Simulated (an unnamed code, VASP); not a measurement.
## Ti (Titanium) in two plane-wave programs

Aim: how closely do two programs agree when they are given the same cell, functional and k mesh? The cell comes out of the VASP series on this material, whose earlier steps may have relaxed, scaled or displaced it; both programs get it as it stands.

Program: the unnamed code. Level of theory: plane waves, with VASP 6.6.1 beside it; relaxation of cell and atoms at PBE. Results are calculated unless marked as measured.

This is not the structure that Ti takes at ambient pressure and room temperature (hexagonal, No. 194); it is a model or a phase of other conditions.

## Step 1: Set-up

Symmetry: Im-3m, No. 229, cubic system. Conventional cell: a = 3.247 Å, b = 3.247 Å, c = 3.247 Å, α = 90.00°, β = 90.00°, γ = 90.00°. Nearest to Ti lie 8 Ti at 2.81 Å.

## Step 2: VASP: relaxation of cell and atoms, PBE

The relaxed volume is the usual yardstick between codes: its relative difference is about their pressure difference at one cell divided by the bulk modulus.

Lines of VASP's logs that name or quote its potential files are left out.

Contents of INCAR:

```
SYSTEM = Ti
PREC = Accurate
ENCUT = 450
EDIFF = 1E-06
NELM = 100
ISMEAR = 1
SIGMA = 0.1
LREAL = .FALSE.
ALGO = Normal
GGA = PE
NBANDS = 12
LORBIT = 11
LWAVE = .FALSE.
LCHARG = .FALSE.
KPAR = 2
IBRION = 2
NSW = 50
ISIF = 3
EDIFFG = -0.01
```

Contents of POSCAR:

```
Ti
1.0
   -1.6235467425      1.6235467425      1.6235467425
    1.6235467425     -1.6235467425      1.6235467425
    1.6235467425      1.6235467425     -1.6235467425
Ti
1
Direct
    0.0000000000      0.0000000000      0.0000000000
```

Contents of KPOINTS:

```
Automatic mesh
0
Gamma
12 12 12
0 0 0
```

The projector-augmented-wave data sets are Ti_sv (PBE family, release 64).

Started as:

```bash
$ mpirun -np 2 vasp_std
```

Numbers of over 12 decimals in the logs are rounded to 6 here.

What it wrote:

```text
[banner, memory and clock lines left out]
running    2 mpi-ranks, on    1 nodes
 distrk:  each k-point on    1 cores,    2 groups
 distr:  one band on    1 cores,    1 groups

 POSCAR found type information on POSCAR Ti
 POSCAR found :  1 types and       1 ions
 LDA part: xc-table for (Slater+PW92), standard interpolation
 POSCAR, INCAR and KPOINTS ok, starting setup
 FFT: planning ... GRIDC
 FFT: planning ... GRID_SOFT
 FFT: planning ... GRID
 WAVECAR not read
 entering main loop
       N       E                     dE             d eps       ncg     rms          rms(c)
DAV:   1     0.803821935555E+02    0.80382E+02   -0.60692E+03  1728   0.110E+03
DAV:   2    -0.490957178503E+01   -0.85292E+02   -0.82811E+02  1804   0.281E+02
DAV:   3    -0.866462754596E+01   -0.37551E+01   -0.37135E+01  2368   0.609E+01
DAV:   4    -0.873533369383E+01   -0.70706E-01   -0.70671E-01  1936   0.766E+00
DAV:   5    -0.873705374721E+01   -0.17201E-02   -0.17200E-02  2032   0.104E+00    0.838E+00
DAV:   6    -0.771643173260E+01    0.10206E+01   -0.25214E+00  1880   0.220E+01    0.213E+00
DAV:   7    -0.771355839075E+01    0.28733E-02   -0.75961E-02  2024   0.289E+00    0.127E+00
DAV:   8    -0.772339749322E+01   -0.98391E-02   -0.34721E-02  1820   0.230E+00    0.144E-01
DAV:   9    -0.772376801758E+01   -0.37052E-03   -0.35761E-03  2140   0.621E-01    0.819E-02
DAV:  10    -0.772379520871E+01   -0.27191E-04   -0.25229E-04  1892   0.189E-01    0.134E-02
DAV:  11    -0.772377308555E+01    0.22123E-04   -0.19743E-05  1980   0.697E-02    0.637E-03
DAV:  12    -0.772377280980E+01    0.27575E-06   -0.98626E-07  1340   0.134E-02
   1 F= -.77237728E+01 E0= -.77237744E+01  d E =-.772377E+01
 curvature:   0.00 expect dE= 0.000E+00 dE for cont linesearch  0.000E+00
 trial: gam= 0.00000 g(F)=  0.290E-62 g(S)=  0.103E-04 ort = 0.000E+00 (trialstep = 0.100E+01)
 search vector abs. value=  0.103E-04
 reached required accuracy - stopping structural energy minimisation
```

Parts of OUTCAR (step 2):

```text
ion  position               nearest neighbor table
   1  0.000  0.000  0.000-

  LATTYP: Found a body centered cubic cell.
 ALAT       =     3.2470934850

 Subroutine GETGRP returns: Found 48 space group operations
 (whereof 48 operations were pure point group operations)

The static configuration has the point symmetry O_h .

 Found     72 irreducible k-points:

   k-points           NKPTS =     72   k-points in BZ     NKDIM =     72   number of bands    NBANDS=     12

   dimension x,y,z NGX =    20 NGY =   20 NGZ =   20
   dimension x,y,z NGXF=    40 NGYF=   40 NGZF=   40

   ENCUT  =  450.0 eV  33.07 Ry    5.75 a.u.   4.86  4.86  4.86*2*pi/ulx,y,z

   NELECT =      12.0000    total number of electrons

 k-points in reciprocal lattice and weights: Automatic mesh
   0.00000000  0.00000000  0.00000000       0.001
   0.08333333  0.00000000  0.00000000       0.007
   0.16666667  0.00000000  0.00000000       0.007
   0.25000000  0.00000000  0.00000000       0.007
   0.33333333  0.00000000  0.00000000       0.007
   0.41666667  0.00000000  0.00000000       0.007
   0.50000000  0.00000000  0.00000000       0.003
   0.08333333  0.08333333  0.00000000       0.014
   0.16666667  0.08333333 -0.00000000       0.028
[...]
0.50000000  0.50000000  0.41666667       0.007
   0.50000000  0.50000000  0.50000000       0.001

 average (electrostatic) potential at core
       1 -72.1645

 E-fermi :   8.2712

 k-point     1 :       0.0000    0.0000    0.0000
  band No.  band energies     occupation
      1     -48.2505      2.00000
      2     -24.0924      2.00000
      3     -24.0924      2.00000
      4     -24.0924      2.00000
      5       2.2600      2.00000
      6       9.2484     -0.00000
      7       9.2484     -0.00000
      8       9.2484     -0.00000
      9      11.0366      0.00000
     10      11.0366      0.00000
    ...

 k-point     2 :       0.0833    0.0000    0.0000
  band No.  band energies     occupation
      1     -48.2413      2.00000
      2     -24.1416      2.00000
      3     -24.1074      2.00000
      4     -24.0927      2.00000
      5       2.4996      2.00000
      6       9.1388     -0.00000
      7       9.2142     -0.00000
      8       9.4236     -0.00000
      9      10.9139      0.00000
     10      11.0435      0.00000
    ...

 k-point     3 :       0.1667    0.0000    0.0000
  band No.  band energies     occupation
      1     -48.2158      2.00000
      2     -24.2744      2.00000
      3     -24.1485      2.00000
      4     -24.0935      2.00000
      5       3.1798      2.00000
      6       8.8527     -0.00000
      7       9.0358     -0.00000
      8       9.9266     -0.00000
      9      10.7307      0.00000
     10      11.0734      0.00000
    ...

  Total       -0.0084375     -0.0084375     -0.0084375      0.0000000     -0.0000000     -0.0000000
  in kB       -0.7897188     -0.7897188     -0.7897188      0.0000000     -0.0000000     -0.0000000
  external PRESSURE =      -0.7897188 kB  Pullay stress =       0.0000000 kB

  energy-cutoff  :      450.00
  volume of cell :       17.12
      direct lattice vectors                 reciprocal lattice vectors
    -1.623546743  1.623546743  1.623546743     0.000000000  0.307967727  0.307967727
     1.623546743 -1.623546743  1.623546743     0.307967727  0.000000000  0.307967727
     1.623546743  1.623546743 -1.623546743     0.307967727  0.307967727  0.000000000

 POSITION                                       TOTAL-FORCE (eV/Angst)
 -----------------------------------------------------------------------------------
      0.00000      0.00000      0.00000         0.000000      0.000000      0.000000
 -----------------------------------------------------------------------------------
    total drift:                                0.000000     -0.000000      0.000000

  FREE ENERGIE OF THE ION-ELECTRON SYSTEM (eV)
  ---------------------------------------------------
  free  energy   TOTEN  =        -7.7237728098 eV

  energy  without entropy=       -7.7237774390  energy(sigma->0) =       -7.72377435

 reached required accuracy - stopping structural energy minimisation

 total charge
# of ion       s       p       d       tot
------------------------------------------
    1        2.245   6.111   1.927  10.283

[... 3 further parts left out ...]
```

The run keeps the 48 symmetry operations of its start, so it cannot find a distortion of lower symmetry.

## Step 3: unnamed code: relaxation of cell and atoms, PBE

The unnamed code runs on its default PAW (the set named soft_2) files.

The same cell, functional, mesh and smearing now go to the unnamed code, which takes its cutoff from its data sets.

Contents of input.yaml:

```yaml
crystal:
  lattice:
    - [-1.6235467425, 1.6235467425, 1.6235467425]
    - [1.6235467425, -1.6235467425, 1.6235467425]
    - [1.6235467425, 1.6235467425, -1.6235467425]
  atoms:
    - { symbol: Ti, position: [0.0, 0.0, 0.0] }
hamiltonian:
  xc: pbe
  pseudopotentials: { kind: paw }
kpoints:
  mp_grid: { grid: [12, 12, 12] }
scf:
  occupations: { method: methfessel_paxton, width: 0.1 }
relax:
  f_tol: 0.01
  max_steps: 60
  cell: { stress_tol: 0.05 }
output:
  forces: true
  stress: true
```

Started as:

```bash
$ dft run input.yaml --threads 4 --pin off --max-ram 9216MiB --backend cpu --events-out ev --progress --plain --runs-dir out
```

What it wrote:

```text
Engine: dft, x86_64-unknown-linux-gnu
Pseudopotentials: kind: paw
Pseudopotential: Ti, paw, valence charge 12, recommended cutoff 420 eV (normal), Ti.paw
Functional definition: PBE
  parameter kappa = 0.804
  parameter beta = 0.066725
  exchange = pbe_x(kappa = kappa, mu = beta*pi^2/3)
  correlation = pbe_c(beta = beta)
Crystal: 1 atoms, lattice volume = 17.118 Å³
Basis set: ecut = 420 eV, 321 PW (Γ), exchange–correlation on 40×40×40 points (8 copies of the dense FFT grid, shifted against one another)
Bands: 10, of which v1, the nominal top of the filled ones, is band 6 counted from 1 (5 counted from 0)
Symmetry: 48 space group operations
Space group: Im-3m (ITA 229), of the structure as read, at distance tolerance 2.6e-5 Å
k-points: 72 of 1728
Non-local potential: Ti, projectors of the file, l = 0: 3, l = 1: 2, l = 2: 3, l = 3: 1
PAW form: soft (Blöchl's): semilocal exchange-correlation on the pseudo side does not see the compensation charge
PAW one-centre angular grid: Ti, 590 points (default); XC on 64 Gauss nodes
Initial density: superposition of atomic densities (neutral atoms: chi_scale 0, normalization atom), corrected by the library's trained network
Initial wavefunctions: pseudopotential atomic-orbital guess
Functional: x = pbe(κ = 0.804, μ = 0.219515), c = pbe(β = 0.066725)
SCF iter   1: F=—  HF=-2499.556708 eV  |F-HF|=—  |Δ(HF+E_count)|=         —  Δρ=2.70e-3  dr2=1.22e-3  ethr=1.77e-3  ⟨swp⟩=4.4  Hψ=3785  notcnv=0
preconditioner: auto → none  [metal: Δε(μ)=0.062 eV  Ē_g=4.182 eV  σ=0.100 eV  W_gap=0.44  n_scr=0 (ndim 8)  ℏωp=17.9 eV  f_vac=0.000  D(μ)=2.23/eV (n_scr^D=42)]
SCF iter   2: F=—  HF=-2499.556391 eV  |F-HF|=—  |Δ(HF+E_count)|=   3.17e-4  S|Δr|=    0.00e0  Δρ=1.39e-3  dr2=1.63e-4  ethr=1.02e-5  ⟨swp⟩=1.9  Hψ=1616  notcnv=0
SCF iter   3: F=—  HF=-2499.556357 eV  |F-HF|=—  |Δ(HF+E_count)|=   3.42e-5  S|Δr|=    0.00e0  Δρ=5.49e-4  dr2=1.60e-5  ethr=1.36e-6  ⟨swp⟩=2.4  Hψ=1100  notcnv=0
SCF iter   4: F=—  HF=-2499.556371 eV  |F-HF|=—  |Δ(HF+E_count)|=   1.39e-5  S|Δr|=    0.00e0  Δρ=9.40e-5  dr2=6.71e-7  ethr=1.34e-7  ⟨swp⟩=2.0  Hψ=1063  notcnv=0
SCF iter   5: F=-2499.556371 eV  HF=-2499.556371 eV  |F-HF|=7.99e-10  |Δ(HF+E_count)|=   5.03e-7  S|Δr|=    0.00e0  Δρ=7.30e-6  dr2=5.96e-9  ethr=8.33e-10  ⟨swp⟩=4.0  Hψ=2038  notcnv=0
SCF 1 converged in 5 iterations: F = -2499.556371 eV  dr2 = 5.96e-9
  greatest PAW one-centre occupation: 0.999 electrons in one spin orbital (limit 2), on the Ti atom at site 0 (counted from 0), in its partial waves of l = 0
relax step   1: F+E_penalty+E_count = -2499.55637111 eV  Δ(F+E_penalty+E_count) = +0.000e0 eV  max|allowed force component| = 0.000e0 eV/Å  Δτ_max = 0.0000 Å  P = +0.507 GPa  Ω = 17.118 Å³  (5 SCF iters, dr2 threshold 1.00e-7 eV, accepted)
[...]
relax step   2: F+E_penalty+E_count = -2499.55642350 eV  Δ(F+E_penalty+E_count) = -5.239e-5 eV  max|allowed force component| = 0.000e0 eV/Å  Δτ_max = 0.0000 Å  P = -0.352 GPa  Ω = 17.259 Å³  energy of the carried Pulay correction = -1.339e-5 eV  (4 SCF iters, dr2 threshold 1.00e-7 eV, accepted)
[...]
relax step   3: F+E_penalty+E_count = -2499.55649318 eV  Δ(F+E_penalty+E_count) = -6.968e-5 eV  max|allowed force component| = 0.000e0 eV/Å  Δτ_max = 0.0000 Å  P = -0.002 GPa  Ω = 17.201 Å³  energy of the carried Pulay correction = -7.893e-6 eV  (3 SCF iters, dr2 threshold 1.00e-7 eV, accepted)
[...]
relax step   4: F+E_penalty+E_count = -2499.55649996 eV  Δ(F+E_penalty+E_count) = -6.779e-6 eV  max|allowed force component| = 0.000e0 eV/Å  Δτ_max = 0.0000 Å  P = -0.003 GPa  Ω = 17.201 Å³  stress off target by 3.26e-3 GPa  SCF on the basis re-selected at this cell (its energy is not comparable with the rows above)  (5 SCF iters)
basis re-selected at this cell: Δ(F+E_penalty+E_count) = -6.779e-6 eV, ΔP = -0.001 GPa vs the last step (what re-selecting the basis moved, of the pressure what is left beyond the Pulay correction that the steps carried, after the strain that the cell walked since its last selection, with what the two solves' SCF thresholds leave and, on support functions, any second-order correction that the steps lacked; it is no measure of the basis error at this ecutwfc). This SCF's stress stands 3.26e-3 GPa from its target on what of the cell is left free (relax.cell.stress_tol is 5.00e-2 GPa) and its largest allowed force component is 0.00e0 eV/Å (relax.f_tol is 1.00e-2 eV/Å): [rest of the remark cut]
SCF converged after 5 iterations
Stability not checked: this state was not tested for a lower state beside it, because cold or Methfessel-Paxton smearing, or corrected tetrahedra, fill the levels in a way that the test cannot read (fill_not_monotonic; see scf.lower_state_search)
Free energy (F): -2499.556500 eV
Harris-Foulkes:  -2499.556500 eV  (|F-HF|=2.73e-12)
Internal energy: -2499.556456 eV  (E = F + TS)
E sigma→0 (E₀):  -2499.556489 eV
Entropy (-TS):   -0.000044 eV (-0.044 meV/atom)
Fermi energy:    13.309954 eV
--- Per-component energies (eV) ---
  E_band       = -154.643779
  E_kinetic    = 272.931295
  E_local      = -808.256874  (includes V_loc(G=0)·N_el)
  E_nonlocal   = 8.461539
  E_hartree    = 332.751009
  E_xc         = -97.496624
  E_vxc        = -121.982133  (∫ρ·V_xc dr)
  E_paw        = -1047.835526  (= ΣΔE_a)
  E_vpaw       = -171.299761  (= ΣTr[D̂ρ^β])
  E_aug_tail   = 0.000118  (compensation charges beyond the density's cutoff)
  E_ewald      = -1160.111392
  E_smearing   = -0.000044  (= −TS)
  E_closure    = -0.000000  (closes the sum)
  Σ components = -2499.556500   (vs F -2499.556500, Δ=0.00e0)
--- Forces (eV/Å), atoms counted from 1 ---
  atom   1  Ti    -0.00000000    -0.00000000     0.00000000
  max |Σ_I F_I| component: 6.78e-32 eV/Å
--- Stress (GPa, compression-positive) ---
       -0.003258      -0.000000       0.000000
        0.000000      -0.003258      -0.000000
        0.000000      -0.000000      -0.003258
  P = ⅓ Tr σ = -0.0033 GPa (-0.033 kbar)
--- Relaxed structure (3 steps of the walk, 3 accepted, 1 SCFs on fresh bases) ---
  F+E_penalty+E_count = -2499.55649996 eV   max|allowed force component| = 0.000e0 eV/Å   (the final SCF, on the basis selected at the relaxed cell)
  cell:  # Å, volume = 17.2010 Å³
    - [-1.626165, 1.626165, 1.626165]
    - [1.626165, -1.626165, 1.626165]
    - [1.626165, 1.626165, -1.626165]
  atoms:
    - { symbol: Ti, position: [0.0, 0.0, 0.0] }
```

Run time: 2 s. Hardware: 4 threads of AMD EPYC 7R13 (Zen 3), shared host; peak memory 0.35 GiB.

## Step 4: Comparison

Known differences besides the PAW data sets themselves: both relaxations stop at a tolerance, which leaves soft axes loose, and VASP keeps its plane-wave basis; the cutoff is 420 eV in the unnamed code and 450 eV in VASP; VASP leaves aspherical gradient terms in its spheres out (LASPH is not set), the unnamed code keeps them; the unnamed code adds a Pulay correction to the stress that steers its cell, VASP none. Total energies have different zeros and are not compared.

Compared:

```
                                         quantity  unnamed  VASP  difference
                                      volume (Å³)   17.20  17.12     +0.48 %
edge a after relaxation, in the typed setting (Å)   2.817  2.812     +0.16 %
```

The walks stopped with 0.00 GPa left in the unnamed code and -0.08 GPa in VASP; each walk ends within a tolerance, so the volume difference is uncertain by about these residues over the bulk modulus, most in soft cells.

## Step 5: Results

```
difference in volume (relaxation of cell and atoms, PBE) : 0.48 %
```

The difference in volume is 0.48 % (relaxation of cell and atoms, PBE), within the 1.2 % picked in this series as the mark of a large difference, as far as the stopping tolerances let one tell. 1 further run on this material is not shown. How closely two codes agree says nothing of how well the functional describes the real material.

[Lines on the potential files, build, host, timing and source positions are cut from VASP's logs without a mark.]

[Logs are printed without paths, hosts, clocks, repeated set-up lines and the standing remarks that a program may print on its own settings, such as how far it seeks lower states.]

[Hosts, paths, dates, database ids (printed as entryN), source tags and the programs' standing remarks are cut or masked in the printed files.]
